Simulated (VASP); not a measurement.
# LiZn (Fd-3m) in VASP: single point with PBEsol

Aim: the single point of LiZn with PBEsol.

Program: VASP 6.6.1. These are calculated values, not measurements. Logs are shortened: lines on timing, memory, paths and dates and some standing lists are left out, and cuts for length are marked.

## (1) The cell of the first run

Symmetry: Fd-3m, No. 227, cubic system. Conventional cell: a = 6.234 Å, b = 6.234 Å, c = 6.234 Å, α = 90.00°, β = 90.00°, γ = 90.00°. Li (site symmetry -43m) has 10 Zn at 2.70 to 3.12 Å and 4 Li at 2.70 Å within 3.6 Å. Zn (site symmetry -43m) has 4 Zn at 2.70 Å and 10 Li at 2.70 to 3.12 Å within 3.6 Å.

## (2) Single point, PBEsol

Contents of INCAR:

```
SYSTEM = LiZn
PREC = Accurate ; ENCUT = 750
EDIFF = 1E-6 ; ISMEAR = 1
SIGMA = 0.1 ; LREAL = .FALSE.
LASPH = .TRUE. ; NELM = 120
ALGO = Normal ; ISIF = 2
LWAVE = .FALSE. ; LCHARG = .FALSE.
GGA = PS ; NBANDS = 40
GGA_COMPAT = .FALSE.
```

Contents of KPOINTS:

```
regular mesh
0
G
  2 4 4
  0 0 0
```

Contents of POSCAR:

```
LiZn
1.0
    0.0000000000      6.2340000000      6.2340000000
    3.1170000000      0.0000000000      3.1170000000
    3.1170000000      3.1170000000      0.0000000000
Li Zn
4 4
Direct
    0.0000000000      0.0000000000      0.0000000000
    0.1250000000      0.2500000000      0.2500000000
    0.5000000000      0.0000000000      0.0000000000
    0.6250000000      0.2500000000      0.2500000000
    0.2500000000      0.5000000000      0.5000000000
    0.3750000000      0.7500000000      0.7500000000
    0.7500000000      0.5000000000      0.5000000000
    0.8750000000      0.7500000000      0.7500000000
```

Potentials or basis: VASP PAW PBE potentials, release 64 (Li_sv, Zn).

Launch:

```sh
$ cat potpaw_PBE.64/Li_sv/POTCAR potpaw_PBE.64/Zn/POTCAR > POTCAR
$ mpirun -np 1 vasp_std > vasp.out
```

OUTCAR:

```text
SYSTEM = LiZn
   PREC = Accurate
   ENCUT = 750
   EDIFF = 1E-6
   ISMEAR = 1
   LREAL = .FALSE.
   LASPH = .TRUE.
   NELM = 120
   ISIF = 2
   GGA = PS

 ion  position               nearest neighbor table
   1  0.000  0.000  0.000-   8 2.70   8 2.70   6 2.70   8 2.70
   2  0.125  0.250  0.250-   7 2.70   5 2.70   5 2.70   5 2.70
   3  0.500  0.000  0.000-   6 2.70   6 2.70   8 2.70   6 2.70
   4  0.625  0.250  0.250-   5 2.70   7 2.70   7 2.70   7 2.70
   5  0.250  0.500  0.500-   2 2.70   2 2.70   4 2.70   8 2.70   6 2.70   6 2.70   6 2.70   2 2.70

   6  0.375  0.750  0.750-   5 2.70   5 2.70   1 2.70   7 2.70   3 2.70   3 2.70   5 2.70   3 2.70

   7  0.750  0.500  0.500-   4 2.70   4 2.70   2 2.70   6 2.70   8 2.70   8 2.70   4 2.70   8 2.70

   8  0.875  0.750  0.750-   7 2.70   7 2.70   3 2.70   5 2.70   1 2.70   1 2.70   1 2.70   7 2.70

  LATTYP: Found a trigonal (rhomboedric) cell.
 ALAT       =     7.6350595283
 COS(alpha) =     0.8333333333

  Lattice vectors:

 A1 = (   3.1170000000,  -3.1170000000,  -6.2340000000)
 A2 = (   6.2340000000,  -3.1170000000,  -3.1170000000)
 A3 = (   3.1170000000,  -6.2340000000,  -3.1170000000)

Analysis of symmetry for initial positions (statically):
=====================================================================
 Subroutine PRICEL returns following result:

  LATTYP: Found a face centered cubic cell.
 ALAT       =     6.2340000000

  Lattice vectors:

 A1 = (   0.0000000000,   3.1170000000,   3.1170000000)
 A2 = (   3.1170000000,   0.0000000000,   3.1170000000)
 A3 = (   3.1170000000,   3.1170000000,   0.0000000000)

   2 primitive cells build up your supercell.

 Routine SETGRP: Setting up the symmetry group for a
 trigonal (rhombohedral) supercell.

 Subroutine GETGRP returns: Found 12 space group operations
 (whereof  6 operations were pure point group operations)
 out of a pool of 12 trial point group operations.

The static configuration has the point symmetry C_3v.
 The point group associated with its full space group is D_3d.

Analysis of symmetry for dynamics (positions and initial velocities):
=====================================================================
 Subroutine PRICEL returns following result:

  LATTYP: Found a face centered cubic cell.
 ALAT       =     6.2340000000

  Lattice vectors:

 A1 = (   0.0000000000,   3.1170000000,   3.1170000000)
 A2 = (   3.1170000000,   0.0000000000,   3.1170000000)
 A3 = (   3.1170000000,   3.1170000000,   0.0000000000)

   2 primitive cells build up your supercell.

 Routine SETGRP: Setting up the symmetry group for a
 trigonal (rhombohedral) supercell.

 Subroutine GETGRP returns: Found 12 space group operations
 (whereof  6 operations were pure point group operations)
 out of a pool of 12 trial point group operations.

The dynamic configuration has the point symmetry C_3v.
 The point group associated with its full space group is D_3d.

 Subroutine INISYM returns: Found 12 space group operations
 (whereof  6 operations are pure point group operations),
 and found     2 'primitive' translations

----------------------------------------------------------------------------------------

                                     Primitive cell

  volume of cell :      60.5676

  direct lattice vectors                    reciprocal lattice vectors
     0.000000000  3.117000000  3.117000000    -0.160410651  0.160410651  0.160410651
     3.117000000  0.000000000  3.117000000     0.160410651 -0.160410651  0.160410651
     3.117000000  3.117000000  0.000000000     0.160410651  0.160410651 -0.160410651

  length of vectors
     4.408103674  4.408103674  4.408103674     0.277839398  0.277839398  0.277839398

[... 27 lines left out ...]

  Length of vectors
     0.069459850  0.069459850  0.069459850

  Shift w.r.t. Gamma in fractional coordinates (k-lattice)
     0.000000000  0.000000000  0.000000000

 -----------------------------------------------------------------------------
|                                                                             |
|           W    W    AA    RRRRR   N    N  II  N    N   GGGG   !!!           |
|           W    W   A  A   R    R  NN   N  II  NN   N  G    G  !!!           |
|           W    W  A    A  R    R  N N  N  II  N N  N  G       !!!           |
|           W WW W  AAAAAA  RRRRR   N  N N  II  N  N N  G  GGG   !            |
|           WW  WW  A    A  R   R   N   NN  II  N   NN  G    G                |
|           W    W  A    A  R    R  N    N  II  N    N   GGGG   !!!           |
|                                                                             |
|     Your reciprocal lattice and k-lattice belong to different lattice       |
|     classes:                                                                |
|                                                                             |
|        The reciprocal lattice is rhombohedral (trigonal),                   |
|        whereas your k-lattice is body-centered cubic.                       |
|                                                                             |
|     Results are often still useful ...                                      |
|                                                                             |
 -----------------------------------------------------------------------------

 Subroutine IBZKPT returns following result:
 ===========================================

 Found      8 irreducible k-points:

 Following reciprocal coordinates:
            Coordinates               Weight
  0.000000  0.000000  0.000000      1.000000
  0.500000  0.000000  0.000000      1.000000
  0.000000  0.250000  0.000000      6.000000
  0.500000  0.250000  0.000000      6.000000
  0.000000  0.500000  0.000000      3.000000
  0.500000  0.500000  0.000000      3.000000
  0.000000  0.500000  0.250000      6.000000
  0.500000  0.500000  0.250000      6.000000
   k-points           NKPTS =      8   k-points in BZ     NKDIM =      8   number of bands    NBANDS=     40
   number of dos      NEDOS =    301   number of ions     NIONS =      8
   total plane-waves  NPLWV = 128000
   dimension x,y,z NGX =    80 NGY =   40 NGZ =   40
   dimension x,y,z NGXF=   160 NGYF=   80 NGZF=   80
   ions per type =               4   4
   NGX,Y,Z   is equivalent  to a cutoff of  15.09, 15.09, 15.09 a.u.
   NGXF,Y,Z  is equivalent  to a cutoff of  30.17, 30.17, 30.17 a.u.
 SYSTEM =  LiZn
   PREC   = accura    normal or accurate (medium, high low for compatibility)
   ISTART =      0    job   : 0-new  1-cont  2-samecut
   ICHARG =      2    charge: 1-file 2-atom 10-const
   ISPIN  =      1    spin polarized calculation?
   LNONCOLLINEAR =      F non collinear calculations
   LSORBIT =      F    spin-orbit coupling
   LASPH  =      T    aspherical Exc in radial PAW
   ENCUT  =  750.0 eV  55.12 Ry    7.42 a.u.  19.69  9.84  9.84*2*pi/ulx,y,z
   NELM   =    120;   NELMIN=  2; NELMDL= -5     # of ELM steps
   EDIFF  = 0.1E-05   stopping-criterion for ELM
   LREAL  =      F    real-space projection
[... 7 lines left out ...]
   TEBEG  =    0.0;   TEEND  =   0.0 temperature during run
   PSTRESS=    0.0 pullay stress
   NELECT =      60.0000    total number of electrons
   NUPDOWN=      -1.0000    fix difference up-down
   EMIN   =  10.00;   EMAX   =-10.00  energy-range for DOS
   EFERMI =   0.00;   METHOD = LEGACY
   ISMEAR =     1;   SIGMA  =   0.10  broadening in eV -4-tet -1-fermi 0-gaus
   EFERMI_NEDOS =   21; number of points for ismear=-14 and -15
   IALGO  =     38    algorithm
   IMIX   =      4    mixing-type and parameters
     AMIX     =   0.40;   BMIX     =  1.00
     AMIX_MAG =   1.60;   BMIX_MAG =  1.00
  volume/ion in A,a.u.               =      15.14       102.18
  Fermi-wavevector in a.u.,A,eV,Ry     =   1.295294  2.447751 22.827682  1.677787
  Thomas-Fermi vector in A             =   2.426823
   LORBIT       =      0    0 simple, 1 ext, 2 COOP (PROOUT), +10 PAW based schemes
   GGA     = PS    functional components
   LHFCALC =     F    Hartree Fock is set to
   AEXX    =    0.0000 exact exchange contribution
   IVDW    =     0    specifies the selected vdW correction
   LEPSILON=     F    determine dielectric tensor
   LRPA    =     F    only Hartree local field effects (RPA)
 non-spin polarized calculation
 Methfessel and Paxton  Order N= 1 SIGMA  =   0.10
  energy-cutoff  :      750.00
  volume of cell :      121.14
 maximum number of plane-waves:      5672
 NGX is ok and might be reduce to    80
   NGX = 39   NGY = 19   NGZ = 19

 number of electron      60.0000016 magnetization

 Free energy of the ion-electron system (eV)
  ---------------------------------------------------
  ext. energy  EPLUGINS =         0.00000000
  ---------------------------------------------------
  free energy    TOTEN  =       -15.72038212 eV

  energy without entropy =      -15.69557344  energy(sigma->0) =      -15.71211256

 E-fermi :   1.7913     XC(G=0):  -9.7943

 val. band max:        1.7772734987   @ k =   0.0000   0.2500   0.0000
 cond. band min:       1.8074049242   @ k =   0.5000   0.2500   0.0000
 fundamental gap:      0.0301314255
 Fermi energy:         1.7912536577

 k-point     1 :       0.0000    0.0000    0.0000
  band No.  band energies     occupation
      1     -43.4941      2.00000
      2     -43.4813      2.00000
      3     -43.4562      2.00000
      4     -43.4438      2.00000
      5      -5.6778      2.00000
      6      -5.3833      2.00000
[... 333 lines left out ...]
     39       8.1099      0.00000
     40       8.7645      0.00000

------------------------ aborting loop because EDIFF is reached ----------------------------------------

  FORCE on cell =-STRESS in cart. coord.  units (eV):
  Direction    XX          YY          ZZ          XY          YZ          ZX
  --------------------------------------------------------------------------------------
  -------------------------------------------------------------------------------------
  Total       -2.3948448     -2.3948448     -2.3948448      0.0000522     -0.0000522      0.0000522
  in kB      -31.6750684    -31.6750684    -31.6750684      0.0006900     -0.0006900      0.0006900
  external PRESSURE =     -31.6750684 kB  Pullay stress =       0.0000000 kB

 VOLUME and BASIS-vectors are now :
 -----------------------------------------------------------------------------
  energy-cutoff  :      750.00
  volume of cell :      121.14
      direct lattice vectors                 reciprocal lattice vectors
     0.000000000  6.234000000  6.234000000    -0.080205326  0.080205326  0.080205326
     3.117000000  0.000000000  3.117000000     0.160410651 -0.160410651  0.160410651
     3.117000000  3.117000000  0.000000000     0.160410651  0.160410651 -0.160410651

 POSITION                                       TOTAL-FORCE (eV/Angst)
 -----------------------------------------------------------------------------------
      0.00000      0.00000      0.00000        -0.000009      0.000009      0.000009
      1.55850      1.55850      1.55850         0.000009     -0.000009     -0.000009
      0.00000      3.11700      3.11700        -0.000009      0.000009      0.000009
      1.55850      4.67550      4.67550         0.000009     -0.000009     -0.000009
      3.11700      3.11700      3.11700        -0.000001      0.000001      0.000001
      4.67550      4.67550      4.67550         0.000001     -0.000001     -0.000001
      3.11700      6.23400      6.23400        -0.000001      0.000001      0.000001
      4.67550      7.79250      7.79250         0.000001     -0.000001     -0.000001
 -----------------------------------------------------------------------------------
    total drift:                                0.000000      0.000000      0.000000

  FREE ENERGIE OF THE ION-ELECTRON SYSTEM (eV)
  ---------------------------------------------------
  free  energy   TOTEN  =       -15.7203821151 eV

  energy  without entropy=      -15.6955734369  energy(sigma->0) =      -15.71211256
```

Run time: 34 s. Hardware: 1 thread of Intel Xeon 6975P-C (Granite Rapids), shared host; peak memory 0.34 GiB.

Results:

```yaml
Free_energy: -15.7204 eV
Pressure: -3.2 GPa
Band_gap_on_the_k_mesh: zero (bands 30 and 31 overlap by 4.29 eV)
```

Levels at points of the mesh, in eV from the Fermi level:
| k point | band 27 | band 28 | band 29 | band 30 | band 31 | band 32 | band 33 | band 34 |
| --- | --- | --- | --- | --- | --- | --- | --- | --- |
| (0.00, 0.00, 0.00) | -3.63 | 1.80 | 1.80 | 3.12 | 3.12 | 3.39 | 3.43 | 3.43 |
| (0.50, 0.00, 0.00) | -0.94 | -0.94 | 2.09 | 2.09 | 2.09 | 2.09 | 3.72 | 3.72 |
| (0.00, 0.50, 0.00) | -3.99 | -3.63 | -0.86 | -0.86 | 1.80 | 1.80 | 2.62 | 2.62 |
| (0.50, 0.50, 0.00) | -2.95 | -2.95 | -0.88 | -0.88 | -0.01 | -0.01 | 2.86 | 2.86 |

Caveat: the k points lie up to 0.44 Å⁻¹ apart, too coarse for converged energies and pressures of a metal; the PAW data sets were made with another functional, which shifts forces and pressure a little.
